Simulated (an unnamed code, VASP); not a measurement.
# MoS2 in two plane-wave programs, part 2 of 2

Aim: how closely do two programs agree when they are given the same cell, functional and k mesh? Of the first pair: The structure shown is the start of the unnamed-code relaxation below; VASP solves that cell, so the two are compared at the walk's first step.

VASP 6.6.1 and the unnamed code.

So far: The starting structure; the unnamed code: relaxation, PBE; VASP: single point, PBE, start cell, pair 1.

## Step 3: VASP: single point, PBE, start cell, pair 1 (continued)

Level of this step: PBE, no spin polarisation; plane waves and PAW (S, Mo_sv) (VASP).

Numbers of over 12 decimals in the logs are rounded to 6 here.

From OUTCAR (step 3):

```text
ion  position               nearest neighbor table
   1  0.333  0.667  0.684-   5 2.41   5 2.41   5 2.41
   2  0.333  0.667  0.560-   5 2.41   5 2.41   5 2.41
   3  0.667  0.333  0.440-   6 2.41   6 2.41   6 2.41
   4  0.667  0.333  0.316-   6 2.41   6 2.41   6 2.41
   5  0.667  0.333  0.622-   2 2.41   2 2.41   1 2.41   1 2.41   2 2.41   1 2.41
   6  0.333  0.667  0.378-   3 2.41   3 2.41   4 2.41   4 2.41   3 2.41   4 2.41

  LATTYP: Found a hexagonal cell.
 ALAT       =     3.1690000000
 C/A-ratio  =     7.9811599874

 Subroutine GETGRP returns: Found 12 space group operations
 (whereof 12 operations were pure point group operations)

The static configuration has the point symmetry D_3d.

 Found     19 irreducible k-points:

   k-points           NKPTS =     19   k-points in BZ     NKDIM =     19   number of bands    NBANDS=     32

   dimension x,y,z NGX =    24 NGY =   24 NGZ =  168
   dimension x,y,z NGXF=    48 NGYF=   48 NGZF=  336

   ENCUT  =  400.0 eV  29.40 Ry    5.42 a.u.   5.17  5.17 41.25*2*pi/ulx,y,z

   NELECT =      52.0000    total number of electrons

 k-points in reciprocal lattice and weights: Automatic mesh
   0.00000000  0.00000000  0.00000000       0.007
   0.08333333 -0.00000000  0.00000000       0.042
   0.16666667 -0.00000000  0.00000000       0.042
   0.25000000 -0.00000000  0.00000000       0.042
   0.33333333 -0.00000000  0.00000000       0.042
   0.41666667  0.00000000  0.00000000       0.042
   0.50000000 -0.00000000  0.00000000       0.021
   0.08333333  0.08333333  0.00000000       0.042
   0.16666667  0.08333333  0.00000000       0.083
[...]
0.33333333  0.25000000  0.00000000       0.083
   0.33333333  0.33333333  0.00000000       0.014

 average (electrostatic) potential at core
       1 -90.9868       2 -91.0021       3 -91.0021       4 -90.9868       5 -81.2896
       6 -81.2896

 E-fermi :   1.3810

 k-point     1 :       0.0000    0.0000    0.0000
  band No.  band energies     occupation
    ...
     22      -1.1691      2.00000
     23      -1.1690      2.00000
     24      -0.9952      2.00000
     25       0.0801      2.00000
     26       0.7411      2.00000
     27       3.0745      0.00000
     28       3.0745      0.00000
     29       3.0930      0.00000
     30       3.0930      0.00000
     31       3.2867      0.00000
    ...

 k-point     2 :       0.0833   -0.0000    0.0000
  band No.  band energies     occupation
    ...
     22      -1.3337      2.00000
     23      -1.0237      2.00000
     24      -0.6415      2.00000
     25       0.0597      2.00000
     26       0.6006      2.00000
     27       2.9550      0.00000
     28       2.9705      0.00000
     29       3.0514      0.00000
     30       3.1070      0.00000
     31       3.1443      0.00000
    ...

 k-point     3 :       0.1667   -0.0000    0.0000
  band No.  band energies     occupation
    ...
     22      -1.7214      2.00000
     23      -0.9837      2.00000
     24      -0.5865      2.00000
     25      -0.0927      2.00000
     26       0.1434      2.00000
     27       2.5262      0.00000
     28       2.7476      0.00000
     29       2.8765      0.00000
     30       2.8784      0.00000
     31       2.9908      0.00000
    ...

  Total        0.8641593      0.8641596      0.6190568     -0.0000000     -0.0000000      0.0000000
  in kB        6.2942055      6.2942078      4.5089727     -0.0000000     -0.0000000      0.0000000
  external PRESSURE =       5.6991287 kB  Pullay stress =       0.0000000 kB

  energy-cutoff  :      400.00
  volume of cell :      219.97
      direct lattice vectors                 reciprocal lattice vectors
     3.169000000  0.000000000  0.000000000     0.315556958  0.182186862  0.000000000
    -1.584500000  2.744435000  0.000000000     0.000000000  0.364373724  0.000000000
     0.000000000  0.000000000 25.292296000     0.000000000  0.000000000  0.039537731

 POSITION                                       TOTAL-FORCE (eV/Angst)
 -----------------------------------------------------------------------------------
      0.00000      1.82962     17.29230         0.000000     -0.000000      0.042179
      0.00000      1.82962     14.16200        -0.000000     -0.000000      0.072230
      1.58450      0.91481     11.13030         0.000000      0.000000     -0.072230
      1.58450      0.91481      8.00000         0.000000      0.000000     -0.042179
      1.58450      0.91481     15.72715        -0.000000     -0.000000      0.041577
      0.00000      1.82962      9.56515        -0.000000      0.000000     -0.041577
 -----------------------------------------------------------------------------------
    total drift:                                0.000000     -0.000000      0.000000

  FREE ENERGIE OF THE ION-ELECTRON SYSTEM (eV)
  ---------------------------------------------------
  free  energy   TOTEN  =       -43.6513711187 eV

  energy  without entropy=      -43.6513711187  energy(sigma->0) =      -43.65137112

 total charge
# of ion       s       p       d       tot
------------------------------------------
    1        1.363   2.339   0.000   3.702
    2        1.365   2.338   0.000   3.703
    3        1.365   2.338   0.000   3.703
    4        1.363   2.339   0.000   3.702
    5        2.291   6.221   3.942  12.454
    6        2.291   6.221   3.942  12.454
--------------------------------------------------
tot         10.038  21.794   7.885  39.716

[... 3 further parts left out ...]
```

## Step 4: Side by side

Known differences besides the potentials themselves: the cutoff is 420 eV in the unnamed code and 400 eV in VASP. Total energies have different zeros and are not compared.

Forces (eV/Å; atoms numbered as in POSCAR):

```tsv
atom	unnamed code x, y, z	VASP x, y, z
S1	0.000, 0.000, 0.051	0.000, 0.000, 0.042
S2	0.000, 0.000, 0.063	0.000, 0.000, 0.072
S3	0.000, 0.000, -0.063	0.000, 0.000, -0.072
S4	0.000, 0.000, -0.051	0.000, 0.000, -0.042
Mo5	0.000, 0.000, 0.041	0.000, 0.000, 0.042
Mo6	0.000, 0.000, -0.041	0.000, 0.000, -0.042
```

The forces differ by 4.2 meV/Å r.m.s., which is 13.6 % of the r.m.s. force of 0.031 eV/Å (both taken over all components). Where the cell holds vacuum, a pressure given here is an average over it and none of the material.

## Step 5: unnamed code: relaxation, PBE

This run makes the geometry at which the two programs are then compared.

The structure compared here is the end of the unnamed-code relaxation.

This is the run of step 2 again, met here at its other cell.

## Step 6: VASP: single point, PBE, cell relaxed in part, pair 2

The same cell, functional, mesh and smearing now go to VASP, with its own data sets.

The input, INCAR:

```
SYSTEM = MoS2
PREC = Accurate
ENCUT = 500
EDIFF = 1E-06
NELM = 120
ISMEAR = -1
SIGMA = 0.02
LREAL = .FALSE.
ALGO = Normal
GGA = PE
NBANDS = 32
LASPH = .TRUE.
LORBIT = 11
LWAVE = .FALSE.
LCHARG = .FALSE.
ISIF = 2
GGA_COMPAT = .FALSE.
EFERMI = MIDGAP
KPAR = 2
```

The input, POSCAR:

```
MoS2
1.0
    3.1847832795      0.0000000000      0.0000000000
   -1.5923916398      2.7581032256      0.0000000000
    0.0000000000      0.0000000000     25.2922960000
S Mo
4 2
Direct
    0.3333333333      0.6666666667      0.7079991651
    0.3333333333      0.6666666667      0.5844288461
    0.6666666667      0.3333333333      0.4155711539
    0.6666666667      0.3333333333      0.2920008349
    0.6666666667      0.3333333333      0.6462156585
    0.3333333333      0.6666666667      0.3537843415
```

The input, KPOINTS:

```
Automatic mesh
0
Gamma
12 12 1
0 0 0
```

Potentials, in the order of the species: S and Mo_sv (PBE family, release 64).

On the command line:

```bash
> mpirun -np 2 vasp_std
```

The program printed:

```text
[... set-up lines as in an earlier step ...]
 entering main loop
       N       E                     dE             d eps       ncg     rms          rms(c)
DAV:   1     0.436756859410E+03    0.43676E+03   -0.27478E+04  1504   0.135E+03
DAV:   2    -0.167630084200E+02   -0.45352E+03   -0.44164E+03  1616   0.332E+02
DAV:   3    -0.458946917904E+02   -0.29132E+02   -0.28779E+02  1544   0.778E+01
DAV:   4    -0.467322359096E+02   -0.83754E+00   -0.83496E+00  1592   0.132E+01
[...]
DAV:  21    -0.437100365440E+02   -0.12989E-04   -0.76091E-07   984   0.195E-03    0.750E-04
DAV:  22    -0.437100421650E+02   -0.56210E-05   -0.36069E-07   888   0.134E-03    0.546E-04
DAV:  23    -0.437100429428E+02   -0.77775E-06   -0.46056E-08   696   0.542E-04
   1 F= -.43710043E+02 E0= -.43710043E+02  d E =-.575358E-18
```

OUTCAR, selected parts (step 6):

```text
  Total       -0.0679811     -0.0679811     -0.1171565      0.0000000      0.0000000     -0.0000000
  in kB       -0.4902530     -0.4902530     -0.8448867      0.0000000      0.0000000     -0.0000000
  external PRESSURE =      -0.6084642 kB  Pullay stress =       0.0000000 kB

 POSITION                                       TOTAL-FORCE (eV/Angst)
 -----------------------------------------------------------------------------------
     -0.00000      1.83874     17.90692         0.000000      0.000000     -0.011483
     -0.00000      1.83874     14.78155         0.000000     -0.000000      0.011767
      1.59239      0.91937     10.51075         0.000000      0.000000     -0.011767
      1.59239      0.91937      7.38537         0.000000     -0.000000      0.011483
      1.59239      0.91937     16.34428         0.000000      0.000000      0.000020
     -0.00000      1.83874      8.94802        -0.000000      0.000000     -0.000020
 -----------------------------------------------------------------------------------
    total drift:                                0.000000     -0.000000      0.000000

  FREE ENERGIE OF THE ION-ELECTRON SYSTEM (eV)
  ---------------------------------------------------
  free  energy   TOTEN  =       -43.7100429428 eV

  energy  without entropy=      -43.7100429428  energy(sigma->0) =      -43.71004294

[... 1 part as in an earlier step ...]

[... 2 further parts left out ...]
[key lines of the parts left out:]
E-fermi :   1.1192
```

## Step 7: Comparison

What differs besides the data sets and the points named for the pairs above, as far as they apply: the cutoff is 420 eV in the unnamed code and 500 eV in VASP; the unnamed code's pressure holds a Pulay correction, VASP's none. Total energies have different zeros and are not compared.

Both answers:

```tsv
quantity	unnamed code	VASP	difference
pressure (GPa)	0.00	-0.06	+0.06
gap on the k mesh (eV)	1.542	1.554	-0.013
```

The largest component of a force difference here is 12 meV/Å. A gap on the mesh is an upper bound, since the band edges may lie between its points. Where the cell holds vacuum, a pressure given here is an average over it and none of the material.

## Step 8: Outcome

| Property | Result |
| --- | --- |
| r.m.s. force difference (single point, PBE, start cell, pair 1) | 4.2 meV/Å |
| difference in gap on the k mesh (single point, PBE, cell relaxed in part, pair 2) | -0.013 eV |

In words: The r.m.s. force difference is 4.2 meV/Å (single point, PBE, start cell, pair 1), within the 12 meV/Å picked in this series as the mark of a large difference. How closely two codes agree says nothing of how well the functional describes the real material.

[Lines on the potential files, build, host, timing and source positions are cut from VASP's logs without a mark.]

[Logs are printed without paths, hosts, clocks, repeated set-up lines and the standing remarks that a program may print on its own settings, such as how far it seeks lower states.]

[Hosts, paths, dates, database ids (printed as entryN), source tags and the programs' standing remarks are cut or masked in the printed files.]

[VASP runs that did not converge can be left out without a line of their own.]
